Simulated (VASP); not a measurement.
# Be2NF (R-3m) in VASP: single point with PBEsol

Aim: the single point of Be2NF with PBEsol.

Everything below comes from runs of VASP 6.6.1. Logs are shortened: lines on timing, memory, paths and dates and some standing lists are left out, and cuts for length are marked.

## (1) The cell of the first run

Symmetry: R-3m, No. 166, trigonal system. Conventional cell: a = 2.850 Å, b = 2.850 Å, c = 14.639 Å, α = 90.00°, β = 90.00°, γ = 120.00°. Be (site symmetry 3m) has 3 F at 1.96 Å and 3 N at 2.14 Å within 2.6 Å. Within 3.0 Å of N (site symmetry -3m) lie 6 Be at 2.14 Å and 6 N at 2.85 Å and 6 F at 2.94 Å. Within 2.6 Å of F (site symmetry -3m) lie 6 Be at 1.96 Å.

## (2) Single point, PBEsol (Ba replaced by Be, lengths x 0.744, strained)

Contents of INCAR:

```
SYSTEM = Be2NF
PREC = Accurate ; ENCUT = 520
EDIFF = 1E-7 ; ISMEAR = 0
SIGMA = 0.1 ; LREAL = .FALSE.
LASPH = .TRUE. ; NELM = 100
ALGO = Normal ; ISIF = 2
LWAVE = .FALSE. ; LCHARG = .TRUE.
GGA = PS ; LELF = .TRUE.
LVHAR = .TRUE. ; NBANDS = 16
```

Contents of KPOINTS:

```
regular mesh
0
G
  18 18 18
  0 0 0
```

Contents of POSCAR:

```
Be2NF
1.0
    1.4250344789      0.8227440400      4.8795336991
   -1.4250344789      0.8227440400      4.8795336991
    0.0000000000     -1.6454880800      4.8795336991
Be N F
2 1 1
Direct
    0.7399846928      0.7399846928      0.7399846928
    0.2600153072      0.2600153072      0.2600153072
    0.5000000000      0.5000000000      0.5000000000
    0.0000000000      0.0000000000      0.0000000000
```

Potentials or basis: VASP PAW PBE potentials, release 64 (Be, N, F).

Command:

```bash
$ cat potpaw_PBE.64/Be/POTCAR potpaw_PBE.64/N/POTCAR potpaw_PBE.64/F/POTCAR > POTCAR
$ mpirun -np 1 vasp_std > vasp.out
```

OUTCAR:

```text
SYSTEM = Be2NF
   PREC = Accurate
   ENCUT = 520
   EDIFF = 1E-7
   ISMEAR = 0
   LREAL = .FALSE.
   LASPH = .TRUE.
   NELM = 100
   ISIF = 2
   GGA = PS

 ion  position               nearest neighbor table
   1  0.740  0.740  0.740-   4 1.96   4 1.96   4 1.96
   2  0.260  0.260  0.260-   4 1.96   4 1.96   4 1.96
   3  0.500  0.500  0.500-
   4  0.000  0.000  0.000-   1 1.96   1 1.96   2 1.96   2 1.96   1 1.96   2 1.96

  LATTYP: Found a trigonal (rhomboedric) cell.
 ALAT       =     5.1495126121
 COS(alpha) =     0.8468388961

  Lattice vectors:

 A1 = (   1.4250344789,   0.8227440400,   4.8795336991)
 A2 = (  -1.4250344789,   0.8227440400,   4.8795336991)
 A3 = (   0.0000000000,  -1.6454880800,   4.8795336991)

Analysis of symmetry for initial positions (statically):
=====================================================================
 Subroutine PRICEL returns:
 Original cell was already a primitive cell.

 Routine SETGRP: Setting up the symmetry group for a
 trigonal (rhombohedral) supercell.

 Subroutine GETGRP returns: Found 12 space group operations
 (whereof 12 operations were pure point group operations)
 out of a pool of 12 trial point group operations.

The static configuration has the point symmetry D_3d.

Analysis of symmetry for dynamics (positions and initial velocities):
=====================================================================
 Subroutine PRICEL returns:
 Original cell was already a primitive cell.

 Routine SETGRP: Setting up the symmetry group for a
 trigonal (rhombohedral) supercell.

 Subroutine GETGRP returns: Found 12 space group operations
 (whereof 12 operations were pure point group operations)
 out of a pool of 12 trial point group operations.

The dynamic configuration has the point symmetry D_3d.

 Subroutine INISYM returns: Found 12 space group operations
 (whereof 12 operations are pure point group operations),
 and found     1 'primitive' translations

----------------------------------------------------------------------------------------

                                     Primitive cell

  volume of cell :      34.3257

  direct lattice vectors                    reciprocal lattice vectors
     1.425034479  0.822744040  4.879533699     0.350868703  0.202574140  0.068312538
    -1.425034479  0.822744040  4.879533699    -0.350868703  0.202574140  0.068312538
     0.000000000 -1.645488080  4.879533699     0.000000000 -0.405148281  0.068312538

  length of vectors
     5.149512612  5.149512612  5.149512612     0.410867049  0.410867049  0.410867049

  position of ions in fractional coordinates (direct lattice)
     0.739984693  0.739984693  0.739984693
     0.260015307  0.260015307  0.260015307
     0.500000000  0.500000000  0.500000000
     0.000000000  0.000000000  0.000000000

  ion indices of the primitive-cell ions
   primitive index   ion index
                 1           1
                 2           2
                 3           3
                 4           4

----------------------------------------------------------------------------------------

 KPOINTS: regular mesh

Automatic generation of k-mesh.
 Grid dimensions read from file:
 generate k-points for:   18   18   18

 Generating k-lattice:

  Cartesian coordinates                     Fractional coordinates (reciprocal lattice)
     0.019492706  0.011254119  0.003795141     0.055555556  0.000000000  0.000000000
    -0.019492706  0.011254119  0.003795141     0.000000000  0.055555556  0.000000000
     0.000000000 -0.022508238  0.003795141     0.000000000  0.000000000  0.055555556

  Length of vectors
     0.022825947  0.022825947  0.022825947

  Shift w.r.t. Gamma in fractional coordinates (k-lattice)
     0.000000000  0.000000000  0.000000000

 Subroutine IBZKPT returns following result:
 ===========================================

 Found    580 irreducible k-points:

 Following reciprocal coordinates:
            Coordinates               Weight
  0.000000  0.000000  0.000000      1.000000
  0.055556 -0.000000  0.000000      6.000000
  0.111111 -0.000000  0.000000      6.000000
  0.166667  0.000000 -0.000000      6.000000
  0.222222  0.000000 -0.000000      6.000000
  0.277778  0.000000 -0.000000      6.000000
[... 16 lines left out ...]
 -0.277778  0.055556  0.000000     12.000000
 -0.222222  0.055556 -0.000000     12.000000
 [... further k-points ...]
   k-points           NKPTS =    580   k-points in BZ     NKDIM =    580   number of bands    NBANDS=     16
   number of dos      NEDOS =    301   number of ions     NIONS =      4
   total plane-waves  NPLWV =  64000
   dimension x,y,z NGX =    40 NGY =   40 NGZ =   40
   dimension x,y,z NGXF=    80 NGYF=   80 NGZF=   80
   ions per type =               2   1   1
   NGX,Y,Z   is equivalent  to a cutoff of  12.91, 12.91, 12.91 a.u.
   NGXF,Y,Z  is equivalent  to a cutoff of  25.83, 25.83, 25.83 a.u.
 SYSTEM =  Be2NF
   PREC   = accura    normal or accurate (medium, high low for compatibility)
   ISTART =      0    job   : 0-new  1-cont  2-samecut
   ICHARG =      2    charge: 1-file 2-atom 10-const
   ISPIN  =      1    spin polarized calculation?
   LNONCOLLINEAR =      F non collinear calculations
   LSORBIT =      F    spin-orbit coupling
   LASPH  =      T    aspherical Exc in radial PAW
   ENCUT  =  520.0 eV  38.22 Ry    6.18 a.u.   9.57  9.57  9.57*2*pi/ulx,y,z
   NELM   =    100;   NELMIN=  2; NELMDL= -5     # of ELM steps
   EDIFF  = 0.1E-06   stopping-criterion for ELM
   LREAL  =      F    real-space projection
   EDIFFG = 0.1E-05   stopping-criterion for IOM
   NSW    =      0    number of steps for IOM
   IBRION =     -1    ionic relax: 0-MD 1-quasi-New 2-CG
   NFREE  =      0    steps in history (QN), initial steepest desc. (CG)
   ISIF   =      2    stress and relaxation
   ISYM   =      2    0-nonsym 1-usesym 2-fastsym
   POTIM  = 0.5000    time-step for ionic-motion
   TEBEG  =    0.0;   TEEND  =   0.0 temperature during run
   PSTRESS=    0.0 pullay stress
   NELECT =      16.0000    total number of electrons
   NUPDOWN=      -1.0000    fix difference up-down
   EMIN   =  10.00;   EMAX   =-10.00  energy-range for DOS
   EFERMI =   0.00;   METHOD = LEGACY
   ISMEAR =     0;   SIGMA  =   0.10  broadening in eV -4-tet -1-fermi 0-gaus
   EFERMI_NEDOS =   21; number of points for ismear=-14 and -15
   IALGO  =     38    algorithm
   IMIX   =      4    mixing-type and parameters
     AMIX     =   0.40;   BMIX     =  1.00
     AMIX_MAG =   1.60;   BMIX_MAG =  1.00
  volume/ion in A,a.u.               =       8.58        57.91
  Fermi-wavevector in a.u.,A,eV,Ry     =   1.269331  2.398688 21.921727  1.611201
  Thomas-Fermi vector in A             =   2.402378
   LORBIT       =      0    0 simple, 1 ext, 2 COOP (PROOUT), +10 PAW based schemes
   GGA     = PS    functional components
   LHFCALC =     F    Hartree Fock is set to
   AEXX    =    0.0000 exact exchange contribution
   IVDW    =     0    specifies the selected vdW correction
   LEPSILON=     F    determine dielectric tensor
   LRPA    =     F    only Hartree local field effects (RPA)
 non-spin polarized calculation
 Gauss-broadening in eV      SIGMA  =   0.10
  energy-cutoff  :      520.00
  volume of cell :       34.33
 maximum number of plane-waves:       938
   NGX = 19   NGY = 19   NGZ = 19

 number of electron      15.9999995 magnetization

 Free energy of the ion-electron system (eV)
  ---------------------------------------------------
  ext. energy  EPLUGINS =         0.00000000
  ---------------------------------------------------
  free energy    TOTEN  =       -19.70227261 eV

  energy without entropy =      -19.69656489  energy(sigma->0) =      -19.69941875

 E-fermi :   6.4219     XC(G=0): -10.8926

 val. band max:        6.4204869423   @ k =  -0.1111   0.1111   0.1111
 cond. band min:       6.4221248453   @ k =   0.3333   0.1111   0.1111
 fundamental gap:      0.0016379029
 Fermi energy:         6.4219039036

 k-point     1 :       0.0000    0.0000    0.0000
  band No.  band energies     occupation
      1     -22.9345      2.00000
      2      -8.2393      2.00000
      3      -5.0709      2.00000
      4      -3.4112      2.00000
      5      -3.4112      2.00000
      6       2.3517      2.00000
[... 8 lines left out ...]
     15      17.1662      0.00000
     16      17.4393      0.00000

 k-point     2 :       0.0556   -0.0000    0.0000
  band No.  band energies     occupation
      1     -22.9198      2.00000
      2      -8.1990      2.00000
      3      -5.0458      2.00000
      4      -3.5308      2.00000
      5      -3.4320      2.00000
      6       2.3554      2.00000
[... 8 lines left out ...]
     15      17.0179      0.00000
     16      17.2790      0.00000

 k-point     3 :       0.1111   -0.0000    0.0000
  band No.  band energies     occupation
      1     -22.8771      2.00000
      2      -8.0808      2.00000
      3      -4.9718      2.00000
      4      -3.8529      2.00000
      5      -3.4915      2.00000
      6       2.3705      2.00000
[... 8 lines left out ...]
     15      16.6678      0.00000
     16      16.9333      0.00000

 k-point     4 :       0.1667    0.0000   -0.0000
  band No.  band energies     occupation
      1     -22.8106      2.00000
      2      -7.8941      2.00000
      3      -4.8538      2.00000
      4      -4.2942      2.00000
      5      -3.5810      2.00000
      6       2.3974      2.00000
[... 8 lines left out ...]
     15      16.2672      0.00000
     16      16.5674      0.00000
[... 324 lines left out ...]
 k-point    22 :      -0.3333    0.0556    0.0000
  band No.  band energies     occupation
      1     -22.5047      2.00000
      2      -7.0907      2.00000
      3      -5.5697      2.00000
      4      -4.2841      2.00000
      5      -4.0083      2.00000
      6       2.0374      2.00000
[... 8 lines left out ...]
     15      15.1779      0.00000
     16      16.2943      0.00000

 k-point    23 :      -0.2778    0.0556    0.0000
  band No.  band energies     occupation
      1     -22.5850      2.00000
      2      -7.2511      2.00000
      3      -5.3612      2.00000
      4      -4.4613      2.00000
      5      -3.9078      2.00000
      6       2.5584      2.00000
[... 8 lines left out ...]
     15      15.3075      0.00000
     16      16.1953      0.00000

 k-point    24 :      -0.2222    0.0556   -0.0000
  band No.  band energies     occupation
      1     -22.6744      2.00000
      2      -7.4895      2.00000
      3      -5.0045      2.00000
      4      -4.6373      2.00000
      5      -3.7896      2.00000
      6       2.5386      2.00000
[... 8 lines left out ...]
     15      15.5389      0.00000
     16      16.1312      0.00000

 [... further k-points ...]

------------------------ aborting loop because EDIFF is reached ----------------------------------------

  FORCE on cell =-STRESS in cart. coord.  units (eV):
  Direction    XX          YY          ZZ          XY          YZ          ZX
  --------------------------------------------------------------------------------------
  -------------------------------------------------------------------------------------
  Total       -1.5389232     -1.5389232    -10.4626300      0.0000000      0.0000000      0.0000000
  in kB      -71.8303245    -71.8303245   -488.3506411      0.0000000      0.0000000      0.0000000
  external PRESSURE =    -210.6704301 kB  Pullay stress =       0.0000000 kB

 VOLUME and BASIS-vectors are now :
 -----------------------------------------------------------------------------
  energy-cutoff  :      520.00
  volume of cell :       34.33
      direct lattice vectors                 reciprocal lattice vectors
     1.425034479  0.822744040  4.879533699     0.350868703  0.202574140  0.068312538
    -1.425034479  0.822744040  4.879533699    -0.350868703  0.202574140  0.068312538
     0.000000000 -1.645488080  4.879533699     0.000000000 -0.405148281  0.068312538

 POSITION                                       TOTAL-FORCE (eV/Angst)
 -----------------------------------------------------------------------------------
      0.00000      0.00000     10.83234         0.000000     -0.000000      6.127629
      0.00000      0.00000      3.80626         0.000000      0.000000     -6.127629
      0.00000      0.00000      7.31930         0.000000      0.000000      0.000000
      0.00000      0.00000      0.00000        -0.000000      0.000000     -0.000000
 -----------------------------------------------------------------------------------
    total drift:                               -0.000000      0.000000     -0.000000

  FREE ENERGIE OF THE ION-ELECTRON SYSTEM (eV)
  ---------------------------------------------------
  free  energy   TOTEN  =       -19.7022726092 eV

  energy  without entropy=      -19.6965648935  energy(sigma->0) =      -19.69941875
```

It took 16 min on 1 thread of Intel Xeon Platinum 8259CL at 2.50GHz (Skylake/Cascade Lake), shared host; peak memory 0.47 GiB.

What came out:

```yaml
Free_energy: -19.7023 eV
Pressure: -21.1 GPa
Largest_force: 6.128 eV/Å
Band_gap_on_the_k_mesh: zero (bands 8 and 9 overlap by 1.04 eV)
```

Forces in eV/Å, atoms in the order of the input:
```
Be   0.000  0.000  6.128
Be   0.000  0.000 -6.128
N    0.000  0.000  0.000
F    0.000  0.000  0.000
```

Stress tensor (GPa, compression positive):
```
 -7.18   0.00   0.00
  0.00  -7.18   0.00
  0.00   0.00 -48.84
```

Levels at points of the mesh, in eV from the Fermi level:
```tsv
k point	band 6	band 7	band 8	band 9	band 10	band 11
(0.00, 0.00, 0.00)	-4.07	-2.72	0.68	0.68	5.15	6.61
(0.50, 0.00, 0.00)	-5.40	-3.97	-0.80	2.40	3.38	4.46
(0.50, 0.50, 0.00)	-4.93	-2.92	-0.64	0.63	3.60	4.60
(0.50, 0.50, 0.50)	-6.07	-0.63	0.63	0.63	4.20	7.47
```

Caveat: the cell differs from its parent crystal (Ba replaced by Be, lengths x 0.744, strained); the stress differs along the axes, from -49 to -7 GPa; the PAW data sets were made with another functional, which shifts forces and pressure a little.
